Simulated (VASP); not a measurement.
# SbRh3 (Pm-3m) in VASP: single point with PBEsol

Aim: the single point of SbRh3 with PBEsol.

All numbers are computed with VASP 6.6.1; they aren't measurements. Logs are shortened: lines on timing, memory, paths and dates and some standing lists are left out, and cuts for length are marked.

### 1 The cell of the first run

Symmetry: Pm-3m, No. 221, cubic system. Conventional cell: a = 4.057 Å, b = 4.057 Å, c = 4.057 Å, α = 90.00°, β = 90.00°, γ = 90.00°. Sb (site symmetry m-3m) has 12 Rh at 2.87 Å within 3.8 Å. Rh (site symmetry 4/mmm) has 4 Sb at 2.87 Å and 8 Rh at 2.87 Å within 3.8 Å.

### 2 Single point, PBEsol (strained)

Input file INCAR:

```
SYSTEM = SbRh3
ALGO     = Normal         ! electronic algorithm
EDIFF    = 1E-6           ! SCF threshold, eV
ENCUT    = 500            ! plane-wave cutoff, eV
GGA      = PS             ! functional
GGA_COMPAT= .FALSE.      
ISIF     = 2              ! what is computed and relaxed
ISMEAR   = 0              ! smearing method
LASPH    = .TRUE.         ! aspherical terms in the spheres
LCHARG   = .FALSE.        ! write CHGCAR
LREAL    = .FALSE.        ! projectors in reciprocal space
LWAVE    = .FALSE.        ! write WAVECAR
NBANDS   = 33             ! bands
NELM     = 120            ! most SCF steps
PREC     = Accurate       ! precision mode
SIGMA    = 0.1            ! smearing width, eV
```

Input file KPOINTS:

```
k-points
0
G
  10 10 10
  0 0 0
```

Input file POSCAR:

```
SbRh3
1.0
    4.0574789862      0.0000000000      0.0000000000
    0.0000000000      4.0574789862      0.0000000000
    0.0000000000      0.0000000000      4.0574789862
Sb Rh
1 3
Direct
    0.0000000000      0.0000000000      0.0000000000
    0.5000000000      0.5000000000      0.0000000000
    0.5000000000      0.0000000000      0.5000000000
    0.0000000000      0.5000000000      0.5000000000
```

Potentials or basis: VASP PAW PBE potentials, release 64 (Sb, Rh_pv).

The run is started by

```
cat potpaw_PBE.64/Sb/POTCAR potpaw_PBE.64/Rh_pv/POTCAR > POTCAR
mpirun -np 1 vasp_std > vasp.out
```

OUTCAR:

```text
SYSTEM = SbRh3
   EDIFF = 1E-6
   ENCUT = 500
   GGA = PS
   ISIF = 2
   ISMEAR = 0
   LASPH = .TRUE.
   LREAL = .FALSE.
   NELM = 120
   PREC = Accurate

 ion  position               nearest neighbor table
   1  0.000  0.000  0.000-   2 2.87   3 2.87   4 2.87   3 2.87   4 2.87   2 2.87   4 2.87   4 2.87
                             2 2.87   3 2.87   3 2.87   2 2.87
   2  0.500  0.500  0.000-   1 2.87   3 2.87   4 2.87   3 2.87   4 2.87   1 2.87   3 2.87   3 2.87
                             1 2.87   4 2.87   4 2.87   1 2.87
   3  0.500  0.000  0.500-   1 2.87   2 2.87   4 2.87   1 2.87   2 2.87   2 2.87   4 2.87   2 2.87
                             1 2.87   4 2.87   1 2.87   4 2.87
   4  0.000  0.500  0.500-   1 2.87   2 2.87   3 2.87   1 2.87   2 2.87   1 2.87   3 2.87   1 2.87
                             2 2.87   3 2.87   2 2.87   3 2.87

  LATTYP: Found a simple cubic cell.
 ALAT       =     4.0574789862

  Lattice vectors:

 A1 = (   4.0574789862,   0.0000000000,   0.0000000000)
 A2 = (   0.0000000000,   4.0574789862,   0.0000000000)
 A3 = (   0.0000000000,   0.0000000000,   4.0574789862)

Analysis of symmetry for initial positions (statically):
=====================================================================
 Subroutine PRICEL returns:
 Original cell was already a primitive cell.

 Routine SETGRP: Setting up the symmetry group for a
 simple cubic supercell.

 Subroutine GETGRP returns: Found 48 space group operations
 (whereof 48 operations were pure point group operations)
 out of a pool of 48 trial point group operations.

The static configuration has the point symmetry O_h .

Analysis of symmetry for dynamics (positions and initial velocities):
=====================================================================
 Subroutine PRICEL returns:
 Original cell was already a primitive cell.

 Routine SETGRP: Setting up the symmetry group for a
 simple cubic supercell.

 Subroutine GETGRP returns: Found 48 space group operations
 (whereof 48 operations were pure point group operations)
 out of a pool of 48 trial point group operations.

The dynamic configuration has the point symmetry O_h .

 Subroutine INISYM returns: Found 48 space group operations
 (whereof 48 operations are pure point group operations),
 and found     1 'primitive' translations

----------------------------------------------------------------------------------------

                                     Primitive cell

  volume of cell :      66.7988

  direct lattice vectors                    reciprocal lattice vectors
     4.057478986  0.000000000  0.000000000     0.246458454  0.000000000  0.000000000
     0.000000000  4.057478986  0.000000000     0.000000000  0.246458454  0.000000000
     0.000000000  0.000000000  4.057478986     0.000000000  0.000000000  0.246458454

  length of vectors
     4.057478986  4.057478986  4.057478986     0.246458454  0.246458454  0.246458454

  position of ions in fractional coordinates (direct lattice)
     0.000000000  0.000000000  0.000000000
     0.500000000  0.500000000  0.000000000
     0.500000000  0.000000000  0.500000000
     0.000000000  0.500000000  0.500000000

  ion indices of the primitive-cell ions
   primitive index   ion index
                 1           1
                 2           2
                 3           3
                 4           4

----------------------------------------------------------------------------------------

 KPOINTS: k-points

Automatic generation of k-mesh.
 Grid dimensions read from file:
 generate k-points for:   10   10   10

 Generating k-lattice:

  Cartesian coordinates                     Fractional coordinates (reciprocal lattice)
     0.024645845  0.000000000  0.000000000     0.100000000  0.000000000  0.000000000
     0.000000000  0.024645845  0.000000000     0.000000000  0.100000000  0.000000000
     0.000000000  0.000000000  0.024645845     0.000000000  0.000000000  0.100000000

  Length of vectors
     0.024645845  0.024645845  0.024645845

  Shift w.r.t. Gamma in fractional coordinates (k-lattice)
     0.000000000  0.000000000  0.000000000

 Subroutine IBZKPT returns following result:
 ===========================================

 Found     56 irreducible k-points:

 Following reciprocal coordinates:
            Coordinates               Weight
  0.000000  0.000000  0.000000      1.000000
  0.100000  0.000000  0.000000      6.000000
  0.200000  0.000000  0.000000      6.000000
  0.300000  0.000000  0.000000      6.000000
  0.400000  0.000000  0.000000      6.000000
  0.500000  0.000000  0.000000      3.000000
[... 16 lines left out ...]
  0.200000  0.100000  0.100000     24.000000
  0.300000  0.100000  0.100000     24.000000
 [... further k-points ...]
   k-points           NKPTS =     56   k-points in BZ     NKDIM =     56   number of bands    NBANDS=     33
   number of dos      NEDOS =    301   number of ions     NIONS =      4
   total plane-waves  NPLWV =  27000
   dimension x,y,z NGX =    30 NGY =   30 NGZ =   30
   dimension x,y,z NGXF=    60 NGYF=   60 NGZF=   60
   ions per type =               1   3
   NGX,Y,Z   is equivalent  to a cutoff of  12.29, 12.29, 12.29 a.u.
   NGXF,Y,Z  is equivalent  to a cutoff of  24.58, 24.58, 24.58 a.u.
 SYSTEM =  SbRh3
   PREC   = accura    normal or accurate (medium, high low for compatibility)
   ISTART =      0    job   : 0-new  1-cont  2-samecut
   ICHARG =      2    charge: 1-file 2-atom 10-const
   ISPIN  =      1    spin polarized calculation?
   LNONCOLLINEAR =      F non collinear calculations
   LSORBIT =      F    spin-orbit coupling
   LASPH  =      T    aspherical Exc in radial PAW
   ENCUT  =  500.0 eV  36.75 Ry    6.06 a.u.   7.40  7.40  7.40*2*pi/ulx,y,z
   NELM   =    120;   NELMIN=  2; NELMDL= -5     # of ELM steps
   EDIFF  = 0.1E-05   stopping-criterion for ELM
   LREAL  =      F    real-space projection
   EDIFFG = 0.1E-04   stopping-criterion for IOM
   NSW    =      0    number of steps for IOM
   IBRION =     -1    ionic relax: 0-MD 1-quasi-New 2-CG
   NFREE  =      0    steps in history (QN), initial steepest desc. (CG)
   ISIF   =      2    stress and relaxation
   ISYM   =      2    0-nonsym 1-usesym 2-fastsym
   POTIM  = 0.5000    time-step for ionic-motion
   TEBEG  =    0.0;   TEEND  =   0.0 temperature during run
   PSTRESS=    0.0 pullay stress
   NELECT =      50.0000    total number of electrons
   NUPDOWN=      -1.0000    fix difference up-down
   EMIN   =  10.00;   EMAX   =-10.00  energy-range for DOS
   EFERMI =   0.00;   METHOD = LEGACY
   ISMEAR =     0;   SIGMA  =   0.10  broadening in eV -4-tet -1-fermi 0-gaus
   EFERMI_NEDOS =   21; number of points for ismear=-14 and -15
   IALGO  =     38    algorithm
   IMIX   =      4    mixing-type and parameters
     AMIX     =   0.40;   BMIX     =  1.00
     AMIX_MAG =   1.60;   BMIX_MAG =  1.00
  volume/ion in A,a.u.               =      16.70       112.70
  Fermi-wavevector in a.u.,A,eV,Ry     =   1.486421  2.808929 30.061364  2.209448
  Thomas-Fermi vector in A             =   2.599710
   LORBIT       =      0    0 simple, 1 ext, 2 COOP (PROOUT), +10 PAW based schemes
   GGA     = PS    functional components
   LHFCALC =     F    Hartree Fock is set to
   AEXX    =    0.0000 exact exchange contribution
   IVDW    =     0    specifies the selected vdW correction
   LEPSILON=     F    determine dielectric tensor
   LRPA    =     F    only Hartree local field effects (RPA)
 non-spin polarized calculation
 Gauss-broadening in eV      SIGMA  =   0.10
  energy-cutoff  :      500.00
  volume of cell :       66.80
 maximum number of plane-waves:      1743
 NGX is ok and might be reduce to    30
   NGX = 15   NGY = 15   NGZ = 15

 number of electron      50.0000042 magnetization

 Free energy of the ion-electron system (eV)
  ---------------------------------------------------
  ext. energy  EPLUGINS =         0.00000000
  ---------------------------------------------------
  free energy    TOTEN  =       -29.55667519 eV

  energy without entropy =      -29.54440933  energy(sigma->0) =      -29.55054226

 E-fermi :  10.2059     XC(G=0): -12.8719

 val. band max:       10.2042177045   @ k =   0.3000   0.0000   0.0000
 cond. band min:      10.2133582476   @ k =   0.4000   0.4000   0.3000
 fundamental gap:      0.0091405431
 Fermi energy:        10.2058656394

 k-point     1 :       0.0000    0.0000    0.0000
  band No.  band energies     occupation
      1     -35.7862      2.00000
      2     -35.7862      2.00000
      3     -35.7862      2.00000
      4     -35.6487      2.00000
      5     -35.6487      2.00000
      6     -35.6487      2.00000
[... 25 lines left out ...]
     32      18.3121      0.00000
     33      18.3121      0.00000

 k-point     2 :       0.1000    0.0000    0.0000
  band No.  band energies     occupation
      1     -35.7826      2.00000
      2     -35.7826      2.00000
      3     -35.7806      2.00000
      4     -35.6497      2.00000
      5     -35.6497      2.00000
      6     -35.6490      2.00000
[... 25 lines left out ...]
     32      18.3336      0.00000
     33      18.3336      0.00000

 k-point     3 :       0.2000    0.0000    0.0000
  band No.  band energies     occupation
      1     -35.7724      2.00000
      2     -35.7724      2.00000
      3     -35.7643      2.00000
      4     -35.6528      2.00000
      5     -35.6528      2.00000
      6     -35.6496      2.00000
[... 25 lines left out ...]
     32      18.1119      0.00000
     33      18.1119      0.00000

 k-point     4 :       0.3000    0.0000    0.0000
  band No.  band energies     occupation
      1     -35.7580      2.00000
      2     -35.7580      2.00000
      3     -35.7394      2.00000
      4     -35.6583      2.00000
      5     -35.6583      2.00000
      6     -35.6504      2.00000
[... 25 lines left out ...]
     32      17.3989      0.00000
     33      17.4331      0.00000

 k-point     5 :       0.4000    0.0000    0.0000
  band No.  band energies     occupation
      1     -35.7437      2.00000
      2     -35.7437      2.00000
      3     -35.7104      2.00000
      4     -35.6652      2.00000
      5     -35.6652      2.00000
      6     -35.6510      2.00000
[... 604 lines left out ...]
 k-point    22 :       0.1000    0.1000    0.1000
  band No.  band energies     occupation
      1     -35.7878      2.00000
      2     -35.7671      2.00000
      3     -35.7671      2.00000
      4     -35.6558      2.00000
      5     -35.6558      2.00000
      6     -35.6403      2.00000
[... 25 lines left out ...]
     32      17.4653      0.00000
     33      18.9520      0.00000

 k-point    23 :       0.2000    0.1000    0.1000
  band No.  band energies     occupation
      1     -35.7844      2.00000
      2     -35.7579      2.00000
      3     -35.7473      2.00000
      4     -35.6647      2.00000
      5     -35.6571      2.00000
      6     -35.6350      2.00000
[... 25 lines left out ...]
     32      17.6058      0.00000
     33      18.0507      0.00000

 k-point    24 :       0.3000    0.1000    0.1000
  band No.  band energies     occupation
      1     -35.7730      2.00000
      2     -35.7441      2.00000
      3     -35.7267      2.00000
      4     -35.6755      2.00000
      5     -35.6585      2.00000
      6     -35.6305      2.00000
[... 25 lines left out ...]
     32      17.6409      0.00000
     33      18.2383      0.00000

 [... further k-points ...]
[... 5 lines left out ...]
  --------------------------------------------------------------------------------------
  -------------------------------------------------------------------------------------
  Total       -8.3573554     -8.3573554     -8.3573554     -0.0000000      0.0000000     -0.0000000
  in kB     -200.4521030   -200.4521030   -200.4521030     -0.0000000      0.0000000     -0.0000000
  external PRESSURE =    -200.4521030 kB  Pullay stress =       0.0000000 kB

 VOLUME and BASIS-vectors are now :
 -----------------------------------------------------------------------------
  energy-cutoff  :      500.00
  volume of cell :       66.80
      direct lattice vectors                 reciprocal lattice vectors
     4.057478986  0.000000000  0.000000000     0.246458454  0.000000000  0.000000000
     0.000000000  4.057478986  0.000000000     0.000000000  0.246458454  0.000000000
     0.000000000  0.000000000  4.057478986     0.000000000  0.000000000  0.246458454

 POSITION                                       TOTAL-FORCE (eV/Angst)
 -----------------------------------------------------------------------------------
      0.00000      0.00000      0.00000         0.000000      0.000000      0.000000
      2.02874      2.02874      0.00000         0.000000      0.000000      0.000000
      2.02874      0.00000      2.02874         0.000000      0.000000      0.000000
      0.00000      2.02874      2.02874         0.000000      0.000000      0.000000
 -----------------------------------------------------------------------------------
    total drift:                                0.000000      0.000000     -0.000000

  FREE ENERGIE OF THE ION-ELECTRON SYSTEM (eV)
  ---------------------------------------------------
  free  energy   TOTEN  =       -29.5566751875 eV

  energy  without entropy=      -29.5444093290  energy(sigma->0) =      -29.55054226
```

It took 98 s on 1 thread of Intel Xeon 8481C, shared host; peak memory 0.23 GiB.

Results:

```
Free energy            : -29.5567 eV
Pressure               : -20.0 GPa
Band gap on the k mesh : zero (bands 25 and 26 overlap by 1.15 eV)
```

Levels at points of the mesh, in eV from the Fermi level:
```csv
k point,band 21,band 22,band 23,band 24,band 25,band 26,band 27,band 28,band 29,band 30
"(0.00, 0.00, 0.00)",-1.30,-1.30,-0.12,-0.12,0.48,0.88,0.88,0.88,2.35,7.47
"(0.50, 0.00, 0.00)",-1.18,-1.18,-1.10,-0.91,-0.03,0.88,2.60,3.13,3.13,5.88
"(0.50, 0.50, 0.00)",-1.32,-1.32,-0.88,-0.83,-0.75,-0.68,1.48,1.48,4.78,5.08
"(0.50, 0.50, 0.50)",-1.24,-1.24,-0.89,-0.89,0.26,0.54,0.54,0.54,0.80,5.14
```

Caveat: the cell differs from its parent crystal (strained); the cell stands under tension; the PAW data sets were made with another functional, which shifts forces and pressure a little; spin-orbit coupling is left out, which moves the levels of the heavy elements.
